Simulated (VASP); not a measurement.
# CSO (R3m) in VASP: single point with r2SCAN

Aim: the single point of CSO with r2SCAN.

Program: VASP 6.6.1. These are calculated values, not measurements. Logs are shortened: lines on timing, memory, paths and dates and some standing lists are left out, and cuts for length are marked.

### Step 1. The cell of the first run

Symmetry: R3m, No. 160, trigonal system. Conventional cell: a = 6.588 Å, b = 6.588 Å, c = 6.071 Å, α = 90.00°, β = 90.00°, γ = 120.00°. C (site symmetry 3m) has 1 O at 1.18 Å and 1 S at 1.56 Å within 1.6 Å. S (site symmetry 3m) has 1 C at 1.56 Å within 2.1 Å. O (site symmetry 3m) has 1 C at 1.18 Å within 1.6 Å.

### Step 2. Single point, r2SCAN

Contents of POSCAR:

```
CSO
1.0
    3.2939890000      1.9017850000      2.0235200000
   -3.2939890000      1.9017850000      2.0235200000
    0.0000000000     -3.8035710000      2.0235200000
C S O
1 1 1
Direct
    0.7977030000      0.7977030000      0.7977030000
    0.5410040000      0.5410040000      0.5410040000
    0.9914930000      0.9914930000      0.9914930000
```

Contents of INCAR.step1:

```
PREC = Accurate
ENCUT = 660
ISMEAR = 0
SIGMA = 0.01
LREAL = False
LASPH = True
NELM = 120
NBANDS = 15
GGA = PE
ALGO = Normal
EDIFF = 1E-5
LWAVE = True
LCHARG = False
GGA_COMPAT = False
```

Contents of INCAR.step2:

```
PREC = Accurate
ENCUT = 660
EDIFF = 1E-6
ISMEAR = 0
SIGMA = 0.01
LREAL = False
LASPH = True
NELM = 120
ALGO = Normal
ISIF = 2
LWAVE = False
LCHARG = True
METAGGA = R2SCAN
LMIXTAU = True
LELF = True
LVHAR = True
NBANDS = 15
ISTART = 1
GGA_COMPAT = False
```

Contents of KPOINTS:

```
Automatic mesh
0
Gamma
  6 6 6
```

Potentials or basis: VASP PAW PBE potentials, release 64 (C, S, O).

Command:

```console
$ cat potpaw_PBE.64/C/POTCAR potpaw_PBE.64/S/POTCAR potpaw_PBE.64/O/POTCAR > POTCAR
$ cp INCAR.step1 INCAR
$ mpirun -np 1 vasp_std > vasp.out
$ cp INCAR.step2 INCAR
$ mpirun -np 1 vasp_std > vasp.out
```

OUTCAR:

```text
PREC = Accurate
   ENCUT = 660
   EDIFF = 1E-6
   ISMEAR = 0
   LREAL = False
   LASPH = True
   NELM = 120
   ISIF = 2
   METAGGA = R2SCAN
   ISTART = 1

 ion  position               nearest neighbor table
   1  0.798  0.798  0.798-   3 1.18   2 1.56
   2  0.541  0.541  0.541-   1 1.56
   3  0.991  0.991  0.991-   1 1.18

  LATTYP: Found a trigonal (rhomboedric) cell.
 ALAT       =     4.3083390700
 COS(alpha) =    -0.1691077240

  Lattice vectors:

 A1 = (   3.2939890000,   1.9017850000,   2.0235200000)
 A2 = (  -3.2939890000,   1.9017850000,   2.0235200000)
 A3 = (   0.0000000000,  -3.8035710000,   2.0235200000)

Analysis of symmetry for initial positions (statically):
=====================================================================
 Subroutine PRICEL returns:
 Original cell was already a primitive cell.

 Routine SETGRP: Setting up the symmetry group for a
 trigonal (rhombohedral) supercell.

 Subroutine GETGRP returns: Found  6 space group operations
 (whereof  6 operations were pure point group operations)
 out of a pool of 12 trial point group operations.

The static configuration has the point symmetry C_3v.

Analysis of symmetry for dynamics (positions and initial velocities):
=====================================================================
 Subroutine PRICEL returns:
 Original cell was already a primitive cell.

 Routine SETGRP: Setting up the symmetry group for a
 trigonal (rhombohedral) supercell.

 Subroutine GETGRP returns: Found  6 space group operations
 (whereof  6 operations were pure point group operations)
 out of a pool of 12 trial point group operations.

The dynamic configuration has the point symmetry C_3v.

 Subroutine INISYM returns: Found  6 space group operations
 (whereof  6 operations are pure point group operations),
 and found     1 'primitive' translations

----------------------------------------------------------------------------------------

                                     Primitive cell

  volume of cell :      76.0576

  direct lattice vectors                    reciprocal lattice vectors
     3.293989000  1.901785000  2.023520000     0.151791642  0.087636950  0.164729463
    -3.293989000  1.901785000  2.023520000    -0.151791642  0.087636950  0.164729463
     0.000000000 -3.803571000  2.023520000     0.000000000 -0.175273901  0.164729419

  length of vectors
     4.308338764  4.308338764  4.308339070     0.240534267  0.240534267  0.240534243

  position of ions in fractional coordinates (direct lattice)
     0.797703000  0.797703000  0.797703000
     0.541004000  0.541004000  0.541004000
     0.991493000  0.991493000  0.991493000

  ion indices of the primitive-cell ions
   primitive index   ion index
                 1           1
                 2           2
                 3           3

----------------------------------------------------------------------------------------

 KPOINTS: Automatic mesh

Automatic generation of k-mesh.
 Grid dimensions read from file:
 generate k-points for:    6    6    6

 Generating k-lattice:

  Cartesian coordinates                     Fractional coordinates (reciprocal lattice)
     0.025298607  0.014606158  0.027454910     0.166666667 -0.000000000 -0.000000000
    -0.025298607  0.014606158  0.027454910    -0.000000000  0.166666667 -0.000000000
     0.000000000 -0.029212317  0.027454903    -0.000000000 -0.000000000  0.166666667

  Length of vectors
     0.040089045  0.040089045  0.040089040

  Shift w.r.t. Gamma in fractional coordinates (k-lattice)
     0.000000000  0.000000000  0.000000000

 Subroutine IBZKPT returns following result:
 ===========================================

 Found     32 irreducible k-points:

 Following reciprocal coordinates:
            Coordinates               Weight
  0.000000  0.000000  0.000000      1.000000
  0.166667  0.000000  0.000000      6.000000
  0.333333 -0.000000 -0.000000      6.000000
  0.500000  0.000000  0.000000      3.000000
  0.166667  0.166667  0.000000      6.000000
  0.333333  0.166667  0.000000     12.000000
[... 16 lines left out ...]
  0.500000  0.500000  0.166667      6.000000
 -0.333333  0.500000  0.166667     12.000000
 [... further k-points ...]
   k-points           NKPTS =     32   k-points in BZ     NKDIM =     32   number of bands    NBANDS=     15
   number of dos      NEDOS =    301   number of ions     NIONS =      3
   total plane-waves  NPLWV =  46656
   dimension x,y,z NGX =    36 NGY =   36 NGZ =   36
   dimension x,y,z NGXF=    72 NGYF=   72 NGZF=   72
   ions per type =               1   1   1
   NGX,Y,Z   is equivalent  to a cutoff of  13.89, 13.89, 13.89 a.u.
   NGXF,Y,Z  is equivalent  to a cutoff of  27.78, 27.78, 27.78 a.u.
 SYSTEM =  unknown system
   PREC   = accura    normal or accurate (medium, high low for compatibility)
   ISTART =      1    job   : 0-new  1-cont  2-samecut
   ICHARG =      0    charge: 1-file 2-atom 10-const
   ISPIN  =      1    spin polarized calculation?
   LNONCOLLINEAR =      F non collinear calculations
   LSORBIT =      F    spin-orbit coupling
   LASPH  =      T    aspherical Exc in radial PAW
   ENCUT  =  660.0 eV  48.51 Ry    6.96 a.u.   9.02  9.02  9.02*2*pi/ulx,y,z
   NELM   =    120;   NELMIN=  2; NELMDL=  0     # of ELM steps
   EDIFF  = 0.1E-05   stopping-criterion for ELM
   LREAL  =      F    real-space projection
   EDIFFG = 0.1E-04   stopping-criterion for IOM
   NSW    =      0    number of steps for IOM
   IBRION =     -1    ionic relax: 0-MD 1-quasi-New 2-CG
   NFREE  =      0    steps in history (QN), initial steepest desc. (CG)
   ISIF   =      2    stress and relaxation
   ISYM   =      2    0-nonsym 1-usesym 2-fastsym
   POTIM  = 0.5000    time-step for ionic-motion
   TEBEG  =    0.0;   TEEND  =   0.0 temperature during run
   PSTRESS=    0.0 pullay stress
   NELECT =      16.0000    total number of electrons
   NUPDOWN=      -1.0000    fix difference up-down
   EMIN   =  10.00;   EMAX   =-10.00  energy-range for DOS
   EFERMI =   0.00;   METHOD = LEGACY
   ISMEAR =     0;   SIGMA  =   0.01  broadening in eV -4-tet -1-fermi 0-gaus
   EFERMI_NEDOS =   21; number of points for ismear=-14 and -15
   IALGO  =     38    algorithm
   IMIX   =      4    mixing-type and parameters
     AMIX     =   0.40;   BMIX     =  1.00
     AMIX_MAG =   1.60;   BMIX_MAG =  1.00
  volume/ion in A,a.u.               =      25.35       171.09
  Fermi-wavevector in a.u.,A,eV,Ry     =   0.973645  1.839923 12.898117  0.947985
  Thomas-Fermi vector in A             =   2.104041
   LORBIT       =      0    0 simple, 1 ext, 2 COOP (PROOUT), +10 PAW based schemes
   METAGGA = R2SCAN    functional components
   LHFCALC =     F    Hartree Fock is set to
   AEXX    =    0.0000 exact exchange contribution
   IVDW    =     0    specifies the selected vdW correction
   LEPSILON=     F    determine dielectric tensor
   LRPA    =     F    only Hartree local field effects (RPA)
 non-spin polarized calculation
 Gauss-broadening in eV      SIGMA  =   0.01
  energy-cutoff  :      660.00
  volume of cell :       76.06
 maximum number of plane-waves:      2958
   NGX = 19   NGY = 19   NGZ = 19

 number of electron      15.9999998 magnetization

 Free energy of the ion-electron system (eV)
  ---------------------------------------------------
  ext. energy  EPLUGINS =         0.00000000
  ---------------------------------------------------
  free energy    TOTEN  =       -25.47801694 eV

  energy without entropy =      -25.47801694  energy(sigma->0) =      -25.47801694

 E-fermi :  -2.9630     XC(G=0):  -7.0333

 val. band max:       -3.0047374420   @ k =   0.5000   0.0000   0.0000
 cond. band min:       2.3678734713   @ k =  -0.1667   0.1667   0.0000
 fundamental gap:      5.3726109133
 Fermi energy:        -2.9629873830

 k-point     1 :       0.0000    0.0000    0.0000
  band No.  band energies     occupation
      1     -25.3870      2.00000
      2     -17.0049      2.00000
      3      -9.7523      2.00000
      4      -7.2532      2.00000
      5      -7.2532      2.00000
      6      -7.2448      2.00000
      7      -3.1409      2.00000
      8      -3.1409      2.00000
      9       2.3823      0.00000
     10       2.3823      0.00000
     11       3.2562      0.00000
     12       6.1820      0.00000
     13       9.4860      0.00000
     14       9.4860      0.00000
     15      11.0129      0.00000

 k-point     2 :       0.1667    0.0000    0.0000
  band No.  band energies     occupation
      1     -25.3850      2.00000
      2     -17.0028      2.00000
      3      -9.6718      2.00000
      4      -7.4200      2.00000
      5      -7.2655      2.00000
      6      -7.2569      2.00000
      7      -3.2195      2.00000
      8      -3.1074      2.00000
      9       2.4140      0.00000
     10       2.4933      0.00000
     11       3.7166      0.00000
     12       6.1650      0.00000
     13       8.9329      0.00000
     14       9.3461      0.00000
     15      10.6360      0.00000

 k-point     3 :       0.3333   -0.0000   -0.0000
  band No.  band energies     occupation
      1     -25.3809      2.00000
      2     -16.9987      2.00000
      3      -9.4785      2.00000
      4      -7.7362      2.00000
      5      -7.3489      2.00000
      6      -7.2641      2.00000
      7      -3.3667      2.00000
      8      -3.0394      2.00000
      9       2.4769      0.00000
     10       2.7931      0.00000
     11       4.7702      0.00000
     12       6.1394      0.00000
     13       8.2052      0.00000
     14       8.2123      0.00000
     15      10.7350      0.00000

 k-point     4 :       0.5000    0.0000    0.0000
  band No.  band energies     occupation
      1     -25.3789      2.00000
      2     -16.9966      2.00000
      3      -9.3550      2.00000
      4      -7.9171      2.00000
      5      -7.3911      2.00000
      6      -7.2676      2.00000
      7      -3.4359      2.00000
      8      -3.0047      2.00000
      9       2.5080      0.00000
     10       2.9615      0.00000
     11       5.6947      0.00000
     12       6.0852      0.00000
     13       7.1835      0.00000
     14       7.9357      0.00000
     15      10.6415      0.00000
[... 307 lines left out ...]
 k-point    22 :      -0.1667    0.3333    0.1667
  band No.  band energies     occupation
      1     -25.3780      2.00000
      2     -16.9815      2.00000
      3      -9.4913      2.00000
      4      -7.7083      2.00000
      5      -7.4097      2.00000
      6      -7.3431      2.00000
      7      -3.3721      2.00000
      8      -3.1297      2.00000
      9       2.5862      0.00000
     10       2.9022      0.00000
     11       5.1468      0.00000
     12       6.0389      0.00000
     13       7.7796      0.00000
     14       8.8647      0.00000
     15       9.2612      0.00000

 k-point    23 :       0.5000    0.5000    0.1667
  band No.  band energies     occupation
      1     -25.3720      2.00000
      2     -16.9382      2.00000
      3      -9.6678      2.00000
      4      -7.6982      2.00000
      5      -7.4581      2.00000
      6      -7.3675      2.00000
      7      -3.2633      2.00000
      8      -3.2428      2.00000
      9       2.5988      0.00000
     10       2.8508      0.00000
     11       4.8308      0.00000
     12       6.5950      0.00000
     13       8.1028      0.00000
     14       9.0299      0.00000
     15      10.1744      0.00000

 k-point    24 :      -0.3333    0.5000    0.1667
  band No.  band energies     occupation
      1     -25.3733      2.00000
      2     -16.9563      2.00000
      3      -9.4963      2.00000
      4      -7.7119      2.00000
      5      -7.5648      2.00000
      6      -7.3781      2.00000
      7      -3.3759      2.00000
      8      -3.2195      2.00000
      9       2.7253      0.00000
     10       3.0088      0.00000
     11       5.2588      0.00000
     12       6.5387      0.00000
     13       7.7309      0.00000
     14       8.2561      0.00000
     15       9.7227      0.00000

 [... further k-points ...]

------------------------ aborting loop because EDIFF is reached ----------------------------------------

  FORCE on cell =-STRESS in cart. coord.  units (eV):
  Direction    XX          YY          ZZ          XY          YZ          ZX
  --------------------------------------------------------------------------------------
  -------------------------------------------------------------------------------------
  Total       -0.2122617     -0.2122617     -1.8416972      0.0000000      0.0000003      0.0000000
  in kB       -4.4713615     -4.4713610    -38.7959521      0.0000000      0.0000064      0.0000000
  external PRESSURE =     -15.9128915 kB  Pullay stress =       0.0000000 kB

 VOLUME and BASIS-vectors are now :
 -----------------------------------------------------------------------------
  energy-cutoff  :      660.00
  volume of cell :       76.06
      direct lattice vectors                 reciprocal lattice vectors
     3.293989000  1.901785000  2.023520000     0.151791642  0.087636950  0.164729463
    -3.293989000  1.901785000  2.023520000    -0.151791642  0.087636950  0.164729463
     0.000000000 -3.803571000  2.023520000     0.000000000 -0.175273901  0.164729419

 POSITION                                       TOTAL-FORCE (eV/Angst)
 -----------------------------------------------------------------------------------
      0.00000     -0.00000      4.84250         0.000000     -0.000000      0.510938
      0.00000     -0.00000      3.28420         0.000000     -0.000000      0.363332
      0.00000     -0.00000      6.01892         0.000000      0.000000     -0.874270
 -----------------------------------------------------------------------------------
    total drift:                                0.000000     -0.000004     -0.000754

  FREE ENERGIE OF THE ION-ELECTRON SYSTEM (eV)
  ---------------------------------------------------
  free  energy   TOTEN  =       -25.4780169378 eV

  energy  without entropy=      -25.4780169378  energy(sigma->0) =      -25.47801694
```

Run time: 2.2 min. Hardware: 1 thread of Intel Xeon (Emerald Rapids), shared host; peak memory 0.24 GiB.

What came out:

```
Free energy            : -25.4780 eV
Pressure               : -1.6 GPa
Largest force          : 0.874 eV/Å
Band gap on the k mesh : 5.37 eV (least direct gap 5.51 eV)
```

Forces on the atoms (eV/Å):
```
C    0.000  0.000  0.511
S    0.000  0.000  0.363
O    0.000  0.000 -0.874
```

Stress tensor (GPa, compression positive):
```
-0.45  0.00  0.00
 0.00 -0.45  0.00
 0.00  0.00 -3.88
```

Caveat: the PAW data sets were made with another functional, which shifts forces and pressure a little. A k mesh can miss the band edges.
